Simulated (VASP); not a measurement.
# Si16BC14 (a cell with a defect) in VASP: single point with PBE

Aim: the single point of Si16BC14 (a cell with a defect) with PBE.

Everything below comes from runs of VASP 6.6.1. Logs are shortened: lines on timing, memory, paths and dates and some standing lists are left out, and cuts for length are marked.

### 1 The cell of the first run

The cell holds a defect, 31 atoms: a = 6.188 Å, b = 6.188 Å, c = 10.129 Å, α = 90.00°, β = 90.00°, γ = 120.00°.

### 2 Single point, PBE, collinear spin

The input, INCAR:

```
ALGO     = Normal         # electronic algorithm
EDIFF    = 1E-6           # SCF threshold, eV
ENCUT    = 520            # plane-wave cutoff, eV
GGA      = PE             # functional
GGA_COMPAT= False        
ISIF     = 2              # what is computed and relaxed
ISMEAR   = -1             # smearing method
ISPIN    = 2              # spin polarisation
LASPH    = True           # aspherical terms in the spheres
LCHARG   = False          # write CHGCAR
LORBIT   = 11             # projections on sites
LREAL    = Auto         
LWAVE    = False          # write WAVECAR
MAGMOM   = 0.06 0 0.01 0 0 0 0.01 0 0 0 0.01 0 0 0.01 0.01 0 0 0.01 0.02 0 0 0.02 0.02 0 0 0.01 0.02 0.08 0.01 0.02 0 # initial moments
NBANDS   = 86             # bands
NELM     = 200            # most SCF steps
NUPDOWN  = 1.0            # fixed moment
PREC     = Accurate       # precision mode
SIGMA    = 0.01           # smearing width, eV
```

The input, KPOINTS:

```
k-points
0
Gamma
  1 1 1
```

The input, POSCAR:

```
Si16BC14
1.0
    6.1879230256      0.0000000581      0.0000000000
   -3.0939615631      5.3588985078      0.0000000000
    0.0000000000      0.0000000000     10.1287833594
Si C B
16 14 1
Direct
    0.3393454738      0.1751553749      0.9344407277
    0.1631423190      0.3319756968      0.4362569694
   -0.0242688234     -0.0192373059      0.6828082272
    0.0012008948      0.0028666627      0.1881295750
    0.3331664959      0.6657708139      0.9399095117
    0.1625841001      0.8312136489      0.4377513323
    0.0003858484      0.4971948898      0.6853786302
   -0.0011087656      0.4997526807      0.1895218037
    0.8384890564      0.1696833975      0.9385868800
    0.6648939567      0.3326139116      0.4387365265
    0.5061293247     -0.0115903496      0.6885074089
    0.4977303836      0.0023529316      0.1868680074
    0.8368372563      0.6675303956      0.9418771969
    0.6626271432      0.8307318305      0.4383286852
    0.5126865205      0.5150686480      0.6890052853
    0.4968647852      0.4994495543      0.1887106512
    0.1647111990      0.3345444649      0.2512324926
   -0.0008745381      0.0006081842      0.4982182832
    0.0047839236      0.0049359437      0.0009946376
    0.3283729920      0.6574049007      0.7528766708
    0.1648037072      0.8351688238      0.2506749618
   -0.0003145931      0.4969838421      0.4988679200
    0.0022477874      0.5004136397      0.0050408942
    0.8397571762      0.1689053984      0.7516778919
    0.6636690464      0.3344555863      0.2514525266
    0.4961542679     -0.0018104553      0.5028515302
    0.5019624379      0.0036572248     -0.0018506379
    0.6624920091      0.8344769751      0.2498774955
    0.4925533610      0.4914970824      0.5018724453
    0.5011874425      0.5035573739      0.0038067924
    0.8373797406      0.6613050478      0.7536933108
```

Potentials or basis: VASP PAW PBE potentials, release 64 (Si, C, B).

On the command line:

```
> cat potpaw_PBE.64/Si/POTCAR potpaw_PBE.64/C/POTCAR potpaw_PBE.64/B/POTCAR > POTCAR
> mpirun -np 1 vasp_gam > vasp.out
```

OUTCAR:

```text
EDIFF = 1E-6
   ENCUT = 520
   GGA = PE
   ISIF = 2
   ISMEAR = -1
   ISPIN = 2
   LASPH = True
   LORBIT = 11
   LREAL = Auto
   NELM = 200
   NUPDOWN = 1.0
   PREC = Accurate

 ion  position               nearest neighbor table
   1  0.339  0.175  0.934-  30 1.89  27 1.90  19 1.92   5 3.06  13 3.06  15 3.08   9 3.08   9 3.11
                            16 3.11  12 3.11  13 3.13  11 3.13   5 3.13   4 3.14
   2  0.163  0.332  0.436-  22 1.87  17 1.87  18 1.88  29 1.89   8 3.07   4 3.07   7 3.08  16 3.08
                            10 3.09  14 3.09   6 3.09   6 3.10  14 3.10  10 3.10   3 3.13
   3  0.976  0.981  0.683-  31 1.86  18 1.87  24 1.88  15 2.87  11 2.93  14 2.99   6 3.07   7 3.07
                            13 3.12   7 3.12   2 3.13   9 3.13
   4  0.001  0.003  0.188-  21 1.89  17 1.89  19 1.90  28 1.92  16 3.07   2 3.07  12 3.07  13 3.07
                             8 3.08   9 3.08   6 3.09   8 3.11  12 3.11  14 3.12  16 3.12   1 3.14
   5  0.333  0.666  0.940-  30 1.88  23 1.89  20 1.89  27 1.90   1 3.06   9 3.07  13 3.08  16 3.08
                            11 3.08  12 3.08  15 3.10   8 3.10  13 3.11   9 3.12   1 3.13   7 3.13
   6  0.163  0.831  0.438-  18 1.89  21 1.89  22 1.90  26 1.91   3 3.07   8 3.08   7 3.08  10 3.08
                             2 3.09  14 3.09   4 3.09  14 3.10   2 3.10  10 3.11  12 3.11  11 3.14
   7  0.000  0.497  0.685-  24 1.88  31 1.88  20 1.89  22 1.89   3 3.07  15 3.07   2 3.08  10 3.08
                             6 3.08  11 3.09  11 3.10   9 3.11  15 3.12   3 3.12   5 3.13
   8  0.999  0.500  0.190-  23 1.87  17 1.88  21 1.90  25 1.90   2 3.07  13 3.07   6 3.08   4 3.08
                            16 3.08  12 3.09  10 3.09   9 3.10   5 3.10  12 3.10  16 3.11   4 3.11
   9  0.838  0.170  0.939-  19 1.88  24 1.89  23 1.90  27 1.90   5 3.07   1 3.08   4 3.08  13 3.09
                             8 3.10  11 3.10  13 3.10   1 3.11   7 3.11  12 3.11   5 3.12   3 3.13
  10  0.665  0.333  0.439-  29 1.89  22 1.89  25 1.90  26 1.91   7 3.08   6 3.08   2 3.09  14 3.09
                             8 3.09  14 3.10   2 3.10  16 3.10  12 3.10   6 3.11  15 3.11  11 3.13
  11  0.506  0.988  0.689-  26 1.88  20 1.89  24 1.90   3 2.93  15 2.95  14 3.04   5 3.08   7 3.09
                             9 3.10   7 3.10   1 3.13  10 3.13   6 3.14
  12  0.498  0.002  0.187-  28 1.89  25 1.90  21 1.90  27 1.91   4 3.07  16 3.08   5 3.08   8 3.09
                             8 3.10  10 3.10   9 3.11  16 3.11   6 3.11   1 3.11   4 3.11  14 3.12
  13  0.837  0.668  0.942-  23 1.89  19 1.90  30 1.91  31 1.91   1 3.06   8 3.07   4 3.07   5 3.08
                             9 3.09  16 3.09  15 3.10   9 3.10   5 3.11   3 3.12   1 3.13
  14  0.663  0.831  0.438-  18 1.90  26 1.91  28 1.91  29 1.93   3 2.99  11 3.04  15 3.05   2 3.09
                            10 3.09  16 3.09   6 3.09   6 3.10  10 3.10   2 3.10   4 3.12  12 3.12
  15  0.513  0.515  0.689-  31 1.86  20 1.87  29 1.90   3 2.87  11 2.95  14 3.05   7 3.07   1 3.08
                            13 3.10   5 3.10  10 3.11   7 3.12
  16  0.497  0.499  0.189-  30 1.87  25 1.89  17 1.89  28 1.90   4 3.07   5 3.08  12 3.08   2 3.08
                             8 3.08  14 3.09  13 3.09  10 3.10   8 3.11   1 3.11  12 3.11   4 3.12
  17  0.165  0.335  0.251-   2 1.87   8 1.88   4 1.89  16 1.89
[... 255 lines left out ...]

 k-point     1 :       0.0000    0.0000    0.0000
  band No.  band energies     occupation
      1      -7.3074      1.00000
      2      -6.2364      1.00000
      3      -5.9821      1.00000
      4      -4.1445      1.00000
      5      -3.9934      1.00000
      6      -3.9158      1.00000
[... 65 lines left out ...]
     72      12.1594      0.00000
     73      12.3673      0.00000
 Fermi energy:         8.2878026081

 spin component 2

 k-point     1 :       0.0000    0.0000    0.0000
  band No.  band energies     occupation
      1      -7.2674      1.00000
      2      -6.1949      1.00000
      3      -5.9427      1.00000
      4      -4.1214      1.00000
      5      -3.9681      1.00000
      6      -3.8710      1.00000
[... 65 lines left out ...]
     72      12.2123      0.00000
     73      12.4474      0.00000
 [bands above 73 left out]

------------------------ aborting loop because EDIFF is reached ----------------------------------------

  FORCE on cell =-STRESS in cart. coord.  units (eV):
  Direction    XX          YY          ZZ          XY          YZ          ZX
  --------------------------------------------------------------------------------------
  -------------------------------------------------------------------------------------
  Total       17.4590337     14.9145995     -0.1909103     -2.3717586      0.6129873      1.1187826
  in kB       83.2823681     71.1450121     -0.9106725    -11.3136659      2.9240469      5.3367709
  external PRESSURE =      51.1722359 kB  Pullay stress =       0.0000000 kB

 VOLUME and BASIS-vectors are now :
 -----------------------------------------------------------------------------
  energy-cutoff  :      520.00
  volume of cell :      335.88
      direct lattice vectors                 reciprocal lattice vectors
     6.187923026  0.000000058  0.000000000     0.161605112  0.093302757  0.000000000
    -3.093961563  5.358898508  0.000000000    -0.000000002  0.186605511  0.000000000
     0.000000000  0.000000000 10.128783359     0.000000000  0.000000000  0.098728541

 POSITION                                       TOTAL-FORCE (eV/Angst)
 -----------------------------------------------------------------------------------
      1.55792      0.93864      9.46475        -0.273651     -0.359755      2.396930
     -0.01761      1.77902      4.41875         0.296993     -0.077492      0.297694
      3.00331      5.25581      6.91602        -1.261448      0.630158     -1.003330
     -0.00144      0.01536      1.90552         0.055757      0.209462      0.183036
      0.00174      3.56780      9.52014        -0.018327      0.161219      0.676386
     -1.56569      4.45439      4.43389         0.203478      0.136274      0.200240
[... 23 lines left out ...]
      1.54332      2.69851      0.03856         0.091773      0.030787     -0.468563
      3.13559      3.54387      7.63400         0.772895     -0.456362      0.148762
 -----------------------------------------------------------------------------------
    total drift:                                0.027500     -0.020768     -0.038914

  FREE ENERGIE OF THE ION-ELECTRON SYSTEM (eV)
  ---------------------------------------------------
  free  energy   TOTEN  =      -208.3297479975 eV

  energy  without entropy=     -208.3297479974  energy(sigma->0) =     -208.32974800

 total charge

# of ion       s       p       d       tot
------------------------------------------
    1        0.700   0.928   0.000   1.628
    2        0.672   0.999   0.000   1.671
    3        0.734   0.946   0.000   1.679
    4        0.665   0.972   0.000   1.637
    5        0.670   0.981   0.000   1.651
    6        0.668   0.982   0.000   1.649
[... 23 lines left out ...]
   30        0.785   1.781   0.000   2.566
   31        0.699   1.595   0.000   2.295
--------------------------------------------------
tot         22.678  41.963   0.000  64.640

 magnetization (x)

# of ion       s       p       d       tot
------------------------------------------
    1        0.022   0.085   0.000   0.107
    2       -0.000   0.003   0.000   0.003
    3        0.001   0.017   0.000   0.018
    4       -0.001   0.000   0.000  -0.001
    5       -0.000   0.001   0.000   0.001
    6       -0.000   0.004   0.000   0.004
[... 23 lines left out ...]
   30        0.000   0.013   0.000   0.013
   31       -0.001   0.005   0.000   0.004
--------------------------------------------------
tot          0.046   0.281   0.000   0.327
```

OSZICAR:

```text
N       E                     dE             d eps       ncg     rms          rms(c)
DAV:   1     0.837232773092E+03    0.83723E+03   -0.62817E+04   344   0.136E+03
DAV:   2    -0.122898475658E+03   -0.96013E+03   -0.86793E+03   512   0.266E+02
DAV:   3    -0.239243283756E+03   -0.11634E+03   -0.11426E+03   408   0.892E+01
DAV:   4    -0.243132770295E+03   -0.38895E+01   -0.38688E+01   416   0.178E+01
DAV:   5    -0.243226446774E+03   -0.93676E-01   -0.93583E-01   394   0.289E+00    0.356E+01
DAV:   6    -0.209289394721E+03    0.33937E+02   -0.10401E+02   394   0.245E+01    0.156E+01
DAV:   7    -0.208430735401E+03    0.85866E+00   -0.10999E+01   416   0.833E+00    0.708E+00
DAV:   8    -0.208328506563E+03    0.10223E+00   -0.74809E-01   416   0.245E+00    0.258E+00
DAV:   9    -0.208325155423E+03    0.33511E-02   -0.10918E-01   384   0.107E+00    0.790E-01
DAV:  10    -0.208327768312E+03   -0.26129E-02   -0.95455E-03   400   0.297E-01    0.340E-01
DAV:  11    -0.208329013176E+03   -0.12449E-02   -0.14716E-03   384   0.133E-01    0.158E-01
DAV:  12    -0.208329684753E+03   -0.67158E-03   -0.71820E-04   368   0.926E-02    0.510E-02
DAV:  13    -0.208329726275E+03   -0.41522E-04   -0.68500E-05   432   0.315E-02    0.299E-02
DAV:  14    -0.208329741813E+03   -0.15538E-04   -0.32205E-05   424   0.187E-02    0.137E-02
DAV:  15    -0.208329746573E+03   -0.47601E-05   -0.56589E-06   368   0.823E-03    0.534E-03
DAV:  16    -0.208329747683E+03   -0.11100E-05   -0.13856E-06   216   0.415E-03    0.211E-03
DAV:  17    -0.208329747997E+03   -0.31481E-06   -0.21407E-07   208   0.166E-03
   1 F= -.20832975E+03 E0= -.20832975E+03  d E =-.112958E-10  mag=     1.0000
```

stdout:

```text
POSCAR found type information on POSCAR SiC B
 POSCAR found :  3 types and      31 ions
 scaLAPACK will be used
 LDA part: xc-table for (Slater+PW92), standard interpolation
 POSCAR, INCAR and KPOINTS ok, starting setup
 FFT: planning ... GRIDC
 FFT: planning ... GRID_SOFT
 FFT: planning ... GRID
 WAVECAR not read
 entering main loop
```

It took 4.2 min on 1 thread of Intel Xeon 8481C, shared host; peak memory 0.54 GiB.

Results:

- Free energy: -208.3297 eV
- Pressure: 5.1 GPa
- Largest force: 2.439 eV/Å
- Net moment: 1.00 μB per cell
- Site moments: Si +0.11, +0.00, +0.02, -0.00, +0.01 (each value once); C -0.00, +0.01, +0.00, +0.02, +0.07 (each value once); B +0.00 μB
- Valence electrons inside the program's atomic spheres: Si 1.63, 1.67, 1.68, 1.64, 1.65, 1.72, 1.61, 1.69, 1.62 (each value once); C 2.59, 2.57, 2.55, 2.58, 2.54, 2.56 (each value once); B 2.29

Forces on the atoms (eV/Å):
```
Si  -0.274 -0.360  2.397
Si   0.297 -0.077  0.298
Si  -1.261  0.630 -1.003
Si   0.056  0.209  0.183
Si  -0.018  0.161  0.676
Si   0.203  0.136  0.200
Si   0.660 -0.399  0.168
Si  -0.048  0.063  0.470
Si  -0.031 -0.102  0.715
Si  -0.129 -0.199  0.262
Si   1.128 -0.467 -0.855
Si  -0.303  0.155  0.379
Si  -0.201  0.300  1.226
Si   0.002 -0.140  0.956
Si  -1.063  0.707 -1.588
Si  -0.122 -0.246  0.377
C    0.159 -0.100 -0.350
C   -0.282 -0.167 -0.367
C    0.068 -0.044 -0.212
C   -0.215  0.081 -0.030
C    0.143 -0.115 -0.424
C   -0.104  0.106 -0.367
C    0.099 -0.112 -0.333
C   -0.203  0.010 -0.198
C    0.195 -0.052 -0.416
C    0.046 -0.024 -0.329
C    0.099 -0.073 -0.432
C    0.262  0.020 -0.628
C   -0.027  0.524 -0.455
C    0.092  0.031 -0.469
B    0.773 -0.456  0.149
```

Caveat: the k points lie up to 1.17 Å⁻¹ apart, too coarse for converged energies, forces and pressures; the total moment is fixed, so each spin has its own Fermi level and the state may be an excited one.
